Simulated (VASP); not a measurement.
# SnO2 (Cassiterite): accuracy against cost in the number of MPI ranks and SCF threshold, part 2 of 2

How sensitive are energy, pressure and forces of SnO2 (Cassiterite) to the number of MPI ranks and SCF threshold? The series runs use r2SCAN. The start is a cell from a database of measured crystal structures.

VASP 6.6.1; r2SCAN; plane waves and PAW (Sn_d, O).

Still holding for the runs below: Spin-orbit coupling is off here; with elements this heavy it splits and shifts levels by tenths of an eV or more.

So far. Step 5 (Number of MPI ranks: 8 ranks): Against the first of the series the energy stays within 0.01 meV an atom and the pressure within 0.01 GPa, after 16 cycles in 15 s.

### Step 6. The number of MPI ranks series as a table

This step: convergence of r2SCAN results with the layout; plane waves and PAW (VASP 6.6.1).

This step runs nothing: it gathers the runs above.

Differences are taken from the run with 1 ranks. Results of the series, by row:

```
setting     status  energy less the reference (meV/atom)  pressure (GPa)  largest force difference (meV/Å)  gap (eV)  SCF cycles  wall time (s)
1 ranks  converged                                     0           4.483                                 0     1.986          16             68
2 ranks  converged                                     0           4.483                                 0     1.986          16             36
4 ranks  converged                                     0           4.483                                 0     1.986          16             22
8 ranks  converged                                     0           4.483                                 0     1.986          16             15
```

### Step 7. SCF threshold: EDIFF = 0.01

This step: r2SCAN; plane waves and PAW (Sn_d, O) (VASP 6.6.1).

EDIFF stops the electronic loop; forces need it tighter than energies do.

INCAR reads:

```
SYSTEM = SnO2
PREC = Accurate
ENCUT = 520
EDIFF = 0.01
NELM = 100
ISMEAR = -1
SIGMA = 0.05
LREAL = .FALSE.
ALGO = Normal
METAGGA = R2SCAN
LASPH = .TRUE.
NBANDS = 32
LORBIT = 11
LWAVE = .FALSE.
LCHARG = .FALSE.
KPAR = 8
ISIF = 2
```

POSCAR reads:

```
SnO2
1.0
    4.7380000000      0.0000000000      0.0000000000
    0.0000000000      4.7380000000      0.0000000000
    0.0000000000      0.0000000000      3.1865000000
Sn O
2 4
Direct
    0.0000000000      0.0000000000      0.0000000000
    0.5000000000      0.5000000000      0.5000000000
    0.3071000000      0.3071000000      0.0000000000
    0.1929000000      0.8071000000      0.5000000000
    0.6929000000      0.6929000000      0.0000000000
    0.8071000000      0.1929000000      0.5000000000
```

KPOINTS reads:

```
Automatic mesh
0
Gamma
4 4 6
0 0 0
```

PAW data sets: Sn_d and O (PBE family, release 64).

Started as:

```sh
mpirun -np 8 vasp_std
```

What it wrote:

```text
[banner, memory and clock lines left out]
running    8 mpi-ranks, on    1 nodes
 distrk:  each k-point on    1 cores,    8 groups
 distr:  one band on    1 cores,    1 groups

 POSCAR found type information on POSCAR SnO
 POSCAR found :  2 types and       6 ions
 [... a notice as in an earlier step ...]

 [... a notice as in an earlier step ...]

 LDA part: xc-table for (None), standard interpolation
 POSCAR, INCAR and KPOINTS ok, starting setup
 FFT: planning ... GRIDC
 FFT: planning ... GRID_SOFT
 FFT: planning ... GRID
 WAVECAR not read
 entering main loop
       N       E                     dE             d eps       ncg     rms          rms(c)
[... 8 cycles as in an earlier step ...]
DAV:   9    -0.846034806468E+02    0.52598E-01   -0.26501E-01  1984   0.796E+00    0.223E-01
DAV:  10    -0.846053309682E+02   -0.18503E-02   -0.23602E-02  1504   0.111E+00
   1 F= -.84605331E+02 E0= -.84605331E+02  d E =-.140903E-09
```

Elapsed: 9.2 s, on 8 MPI ranks of Intel Xeon 6975P-C (Granite Rapids), shared host; peak memory 1.6 GiB; 65 s of CPU time.

OUTCAR, selected parts (step 7):

```text
   NELECT =      52.0000    total number of electrons

 E-fermi :   6.7435

 k-point     1 :       0.0000    0.0000    0.0000
  band No.  band energies     occupation
    ...
     22       4.5371      2.00000
     23       4.5371      2.00000
     24       4.9580      2.00000
     25       4.9580      2.00000
     26       5.7440      2.00000
     27       7.7053      0.00000
     28      12.6252      0.00000
     29      12.8610      0.00000
     30      12.8610      0.00000
     31      16.9339      0.00000
    ...

  Total        0.7198500      0.7198500      1.5487099      0.0000000      0.0000000      0.0000000
  in kB       16.1231005     16.1231005     34.6877884      0.0000000      0.0000000      0.0000000
  external PRESSURE =      22.3113298 kB  Pullay stress =       0.0000000 kB

 POSITION                                       TOTAL-FORCE (eV/Angst)
 -----------------------------------------------------------------------------------
      0.00000      0.00000      0.00000         0.000000      0.000000     -0.000000
      2.36900      2.36900      1.59325         0.000000      0.000000     -0.000000
      1.45504      1.45504      0.00000        -0.195932     -0.195932     -0.000000
      0.91396      3.82404      1.59325         0.195932     -0.195932     -0.000000
      3.28296      3.28296      0.00000         0.195932      0.195932      0.000000
      3.82404      0.91396      1.59325        -0.195932      0.195932      0.000000
 -----------------------------------------------------------------------------------
    total drift:                               -0.000000      0.000000      0.000000

  FREE ENERGIE OF THE ION-ELECTRON SYSTEM (eV)
  ---------------------------------------------------
  free  energy   TOTEN  =       -84.6053309682 eV

  energy  without entropy=      -84.6053309680  energy(sigma->0) =      -84.60533097

[... 9 parts as in an earlier step ...]

[... 8 further parts left out ...]
```

This step gave:

```
SCF cycles                     : 10
free energy (TOTEN)            : -84.6053 eV
Fermi energy                   : 6.744 eV
pressure                       : 2.231 GPa
gap on the k-mesh              : 1.961 eV
least direct gap on the k-mesh : 1.961 eV
```

The series starts at -14.1009 eV an atom and 2.23 GPa, after 10 cycles in 9.2 s.

### Step 8. SCF threshold: EDIFF = 0.001

INCAR, as its differences from that of step 7:

```diff
@@ -3,3 +3,3 @@
 ENCUT = 520
-EDIFF = 0.01
+EDIFF = 0.001
 NELM = 100
```

POSCAR is that of step 7.

KPOINTS is that of step 7.

Started as:

```sh
mpirun -np 8 vasp_std
```

What it wrote:

```text
[... set-up lines as in an earlier step ...]
 entering main loop
       N       E                     dE             d eps       ncg     rms          rms(c)
[... 10 cycles as in an earlier step ...]
DAV:  11    -0.846052322293E+02    0.14991E-03   -0.63552E-03  1664   0.626E-01
   1 F= -.84605232E+02 E0= -.84605232E+02  d E =-.113076E-09
```

Wall time 10 s (8 MPI ranks); peak memory 1.6 GiB.

OUTCAR, selected parts (step 8):

```text
  Total        2.3072506      2.3072506      3.0877507      0.0000000      0.0000000      0.0000000
  in kB       51.6774779     51.6774779     69.1590121      0.0000000      0.0000000      0.0000000
  external PRESSURE =      57.5046560 kB  Pullay stress =       0.0000000 kB

 POSITION                                       TOTAL-FORCE (eV/Angst)
 -----------------------------------------------------------------------------------
      0.00000      0.00000      0.00000         0.000000      0.000000      0.000000
      2.36900      2.36900      1.59325         0.000000      0.000000      0.000000
      1.45504      1.45504      0.00000        -0.195577     -0.195577     -0.000000
      0.91396      3.82404      1.59325         0.195577     -0.195577     -0.000000
      3.28296      3.28296      0.00000         0.195577      0.195577      0.000000
      3.82404      0.91396      1.59325        -0.195577      0.195577      0.000000
 -----------------------------------------------------------------------------------
    total drift:                               -0.000000      0.000000      0.000000

  FREE ENERGIE OF THE ION-ELECTRON SYSTEM (eV)
  ---------------------------------------------------
  free  energy   TOTEN  =       -84.6052322293 eV

  energy  without entropy=      -84.6052322292  energy(sigma->0) =      -84.60523223

[... 2 parts as in an earlier step ...]

[... 1 further part left out ...]
[key lines of the parts left out:]
E-fermi :   6.6658
```

Against the run before the energy moves by +0.02 meV an atom and the pressure by +3.52 GPa, after 11 cycles in 10 s.

### Step 9. SCF threshold: EDIFF = 1E-04

INCAR, as its differences from that of step 8:

```diff
@@ -3,3 +3,3 @@
 ENCUT = 520
-EDIFF = 0.001
+EDIFF = 1E-04
 NELM = 100
```

POSCAR is that of step 8.

KPOINTS is that of step 8.

Started as:

```sh
mpirun -np 8 vasp_std
```

What it wrote:

```text
[... set-up lines as in an earlier step ...]
 entering main loop
       N       E                     dE             d eps       ncg     rms          rms(c)
[... 11 cycles as in an earlier step ...]
DAV:  12    -0.846051205160E+02    0.11492E-03   -0.42504E-04  1672   0.181E-01    0.500E-02
DAV:  13    -0.846050858662E+02    0.34650E-04   -0.76643E-05  1120   0.101E-01
   1 F= -.84605086E+02 E0= -.84605086E+02  d E =-.126670E-09
```

It took 12 s on 8 MPI ranks; peak memory 1.6 GiB; 84 s of CPU time.

Parts of OUTCAR (step 9):

```text
  Total        1.8398301      1.8398301      2.6492896      0.0000000      0.0000000      0.0000000
  in kB       41.2082581     41.2082581     59.3384196      0.0000000      0.0000000      0.0000000
  external PRESSURE =      47.2516453 kB  Pullay stress =       0.0000000 kB

 POSITION                                       TOTAL-FORCE (eV/Angst)
 -----------------------------------------------------------------------------------
      0.00000      0.00000      0.00000         0.000000      0.000000      0.000000
      2.36900      2.36900      1.59325         0.000000      0.000000      0.000000
      1.45504      1.45504      0.00000        -0.195559     -0.195559      0.000000
      0.91396      3.82404      1.59325         0.195559     -0.195559      0.000000
      3.28296      3.28296      0.00000         0.195559      0.195559     -0.000000
      3.82404      0.91396      1.59325        -0.195559      0.195559     -0.000000
 -----------------------------------------------------------------------------------
    total drift:                               -0.000000      0.000000      0.000000

  FREE ENERGIE OF THE ION-ELECTRON SYSTEM (eV)
  ---------------------------------------------------
  free  energy   TOTEN  =       -84.6050858662 eV

  energy  without entropy=      -84.6050858661  energy(sigma->0) =      -84.60508587

[... 2 parts as in an earlier step ...]

[... 1 further part left out ...]
[key lines of the parts left out:]
E-fermi :   6.6690
```

Against the run before the energy moves by +0.02 meV an atom and the pressure by -1.03 GPa, after 13 cycles in 12 s.

### Step 10. SCF threshold: EDIFF = 1E-05

INCAR, as its differences from that of step 9:

```diff
@@ -3,3 +3,3 @@
 ENCUT = 520
-EDIFF = 1E-04
+EDIFF = 1E-05
 NELM = 100
```

POSCAR is that of step 9.

KPOINTS is that of step 9.

Started as:

```sh
mpirun -np 8 vasp_std
```

What it wrote:

```text
[... set-up lines as in an earlier step ...]
 entering main loop
       N       E                     dE             d eps       ncg     rms          rms(c)
[... 12 cycles as in an earlier step ...]
DAV:  13    -0.846050886530E+02    0.32558E-04   -0.91173E-05  2080   0.972E-02    0.254E-02
DAV:  14    -0.846050794909E+02    0.91621E-05   -0.50652E-05  1592   0.564E-02
   1 F= -.84605079E+02 E0= -.84605079E+02  d E =-.132429E-09
```

Elapsed: 13 s, on 8 MPI ranks; peak memory 1.6 GiB.

From OUTCAR (step 10):

```text
  Total        1.7271751      1.7271751      2.5446605      0.0000000      0.0000000      0.0000000
  in kB       38.6850276     38.6850276     56.9949520      0.0000000      0.0000000      0.0000000
  external PRESSURE =      44.7883357 kB  Pullay stress =       0.0000000 kB

 POSITION                                       TOTAL-FORCE (eV/Angst)
 -----------------------------------------------------------------------------------
      0.00000      0.00000      0.00000        -0.000000     -0.000000      0.000000
      2.36900      2.36900      1.59325        -0.000000     -0.000000      0.000000
      1.45504      1.45504      0.00000        -0.195623     -0.195623     -0.000000
      0.91396      3.82404      1.59325         0.195623     -0.195623      0.000000
      3.28296      3.28296      0.00000         0.195623      0.195623      0.000000
      3.82404      0.91396      1.59325        -0.195623      0.195623      0.000000
 -----------------------------------------------------------------------------------
    total drift:                               -0.000000      0.000000      0.000000

  FREE ENERGIE OF THE ION-ELECTRON SYSTEM (eV)
  ---------------------------------------------------
  free  energy   TOTEN  =       -84.6050794909 eV

  energy  without entropy=      -84.6050794908  energy(sigma->0) =      -84.60507949

[... 2 parts as in an earlier step ...]

[... 1 further part left out ...]
[key lines of the parts left out:]
E-fermi :   6.6698
```

Against the run before the energy stays within 0.01 meV an atom; the pressure moves by -0.25 GPa, after 14 cycles in 13 s.

### Step 11. SCF threshold: EDIFF = 1E-06

INCAR, as its differences from that of step 10:

```diff
@@ -3,3 +3,3 @@
 ENCUT = 520
-EDIFF = 1E-05
+EDIFF = 1E-06
 NELM = 100
```

POSCAR is that of step 10.

KPOINTS is that of step 10.

Started as:

```sh
mpirun -np 8 vasp_std
```

What it wrote:

```text
[... set-up lines as in an earlier step ...]
 entering main loop
       N       E                     dE             d eps       ncg     rms          rms(c)
[... 16 cycles as in an earlier step ...]
   1 F= -.84605081E+02 E0= -.84605081E+02  d E =-.133028E-09
```

Wall time 14 s (8 MPI ranks); peak memory 1.7 GiB.

OUTCAR, selected parts (step 11):

```text
[... 6 parts as in an earlier step ...]

[... 1 further part left out ...]
[key lines of the parts left out:]
E-fermi :   6.6698
```

Against the run before the energy stays within 0.01 meV an atom and the pressure within 0.01 GPa, after 16 cycles in 14 s.

### Step 12. SCF threshold: EDIFF = 1E-08

INCAR, as its differences from that of step 11:

```diff
@@ -3,3 +3,3 @@
 ENCUT = 520
-EDIFF = 1E-06
+EDIFF = 1E-08
 NELM = 100
```

POSCAR is that of step 11.

KPOINTS is that of step 11.

Started as:

```sh
mpirun -np 8 vasp_std
```

What it wrote:

```text
[... set-up lines as in an earlier step ...]
 entering main loop
       N       E                     dE             d eps       ncg     rms          rms(c)
[... 13 cycles as in an earlier step ...]
DAV:  14    -0.846050795332E+02    0.91499E-05   -0.50279E-05  2208   0.556E-02    0.193E-03
DAV:  15    -0.846050804519E+02   -0.91871E-06   -0.37991E-06  2288   0.136E-02    0.408E-03
DAV:  16    -0.846050807329E+02   -0.28101E-06   -0.19791E-07  1936   0.384E-03    0.228E-03
DAV:  17    -0.846050808878E+02   -0.15496E-06   -0.11266E-07  2000   0.293E-03    0.619E-04
DAV:  18    -0.846050809176E+02   -0.29724E-07   -0.71940E-09  1184   0.916E-04    0.433E-04
DAV:  19    -0.846050809242E+02   -0.66093E-08   -0.10328E-08  1096   0.747E-04
   1 F= -.84605081E+02 E0= -.84605081E+02  d E =-.132602E-09
```

Wall time 17 s (8 MPI ranks); peak memory 1.7 GiB; 2 min of CPU time.

Parts of OUTCAR (step 12):

```text
  Total        1.7336130      1.7336130      2.5498999     -0.0000000      0.0000000      0.0000000
  in kB       38.8292231     38.8292231     57.1123038     -0.0000000      0.0000000      0.0000000
  external PRESSURE =      44.9235833 kB  Pullay stress =       0.0000000 kB

 POSITION                                       TOTAL-FORCE (eV/Angst)
 -----------------------------------------------------------------------------------
      0.00000      0.00000      0.00000        -0.000000      0.000000     -0.000000
      2.36900      2.36900      1.59325        -0.000000      0.000000     -0.000000
      1.45504      1.45504      0.00000        -0.195664     -0.195664      0.000000
      0.91396      3.82404      1.59325         0.195664     -0.195664      0.000000
      3.28296      3.28296      0.00000         0.195664      0.195664     -0.000000
      3.82404      0.91396      1.59325        -0.195664      0.195664     -0.000000
 -----------------------------------------------------------------------------------
    total drift:                               -0.000000      0.000000      0.000000

  FREE ENERGIE OF THE ION-ELECTRON SYSTEM (eV)
  ---------------------------------------------------
  free  energy   TOTEN  =       -84.6050809242 eV

  energy  without entropy=      -84.6050809240  energy(sigma->0) =      -84.60508092

[... 2 parts as in an earlier step ...]

[... 1 further part left out ...]
[key lines of the parts left out:]
E-fermi :   6.6697
```

Against the run before the energy stays within 0.01 meV an atom; the pressure moves by +0.01 GPa, after 19 cycles in 17 s.

### Step 13. The SCF threshold series as a table

This step: convergence of r2SCAN results with the threshold; plane waves and PAW (VASP 6.6.1).

Derived from the runs above.

Differences are taken from the run with EDIFF = 1E-08. Results of the series, by row:

```
      setting     status  energy less the reference (meV/atom)  pressure (GPa)  largest force difference (meV/Å)  gap (eV)  SCF cycles  wall time (s)
 EDIFF = 0.01  converged                              -0.04167           2.231                             0.268     1.961          10            9.2
EDIFF = 0.001  converged                              -0.02522            5.75                             0.087     1.995          11           10.2
EDIFF = 1E-04  converged                              -8.25e-4           4.725                             0.105     1.989          13           11.6
EDIFF = 1E-05  converged                               2.38e-4           4.479                             0.041     1.986          14           12.6
EDIFF = 1E-06  converged                               6.00e-5           4.483                             0.027     1.986          16             14
EDIFF = 1E-08  converged                                     0           4.492                                 0     1.986          19           16.8
```

### Step 14. What came out

| Item | Value |
| --- | --- |
| wall time from fewest to most ranks | 68 s to 15 s |
| SCF threshold from which the energy stays within 10 meV/atom of the reference | EDIFF = 0.01 |
| SCF threshold from which the energy stays within 1 meV/atom of the reference | EDIFF = 0.01 |
| SCF threshold from which the pressure stays within 0.2 GPa of the reference | EDIFF = 1E-05 |
| spread of the pressure over the SCF threshold | 3.52 GPa |
| spread of the energy over the SCF threshold | 0.0419 meV/atom |

What this shows: On 8 ranks the run uses the cores at 57 % of the efficiency of 1. From EDIFF = 0.01 on, the energy stays within 1 meV an atom of the reference, at 55 % of its time. The pressure holds within 0.2 GPa from EDIFF = 1E-05 on. The loosest stop saves 9 of 19 cycles and costs -0.0 meV an atom, -2.26 GPa, 0.3 meV/Å in forces. Going from 1 ranks to 8 ranks shortens the run by a factor of 4.5; on a shared host such times are rough.

[Lines on the potential files, build, host, timing and source positions are cut from VASP's logs without a mark.]

[Logs are printed without paths, hosts, clocks, repeated set-up lines and the standing remarks that a program may print on its own settings, such as how far it seeks lower states.]

[Hosts, paths, dates, database ids (printed as entryN), source tags and the programs' standing remarks are cut or masked in the printed files.]

[A measured line is paired with the nearest computed mode of its activity, which favours agreement.]

[In band tables of VASP the shares of atoms and orbitals are scaled to a sum of 1 inside the atoms' spheres.]
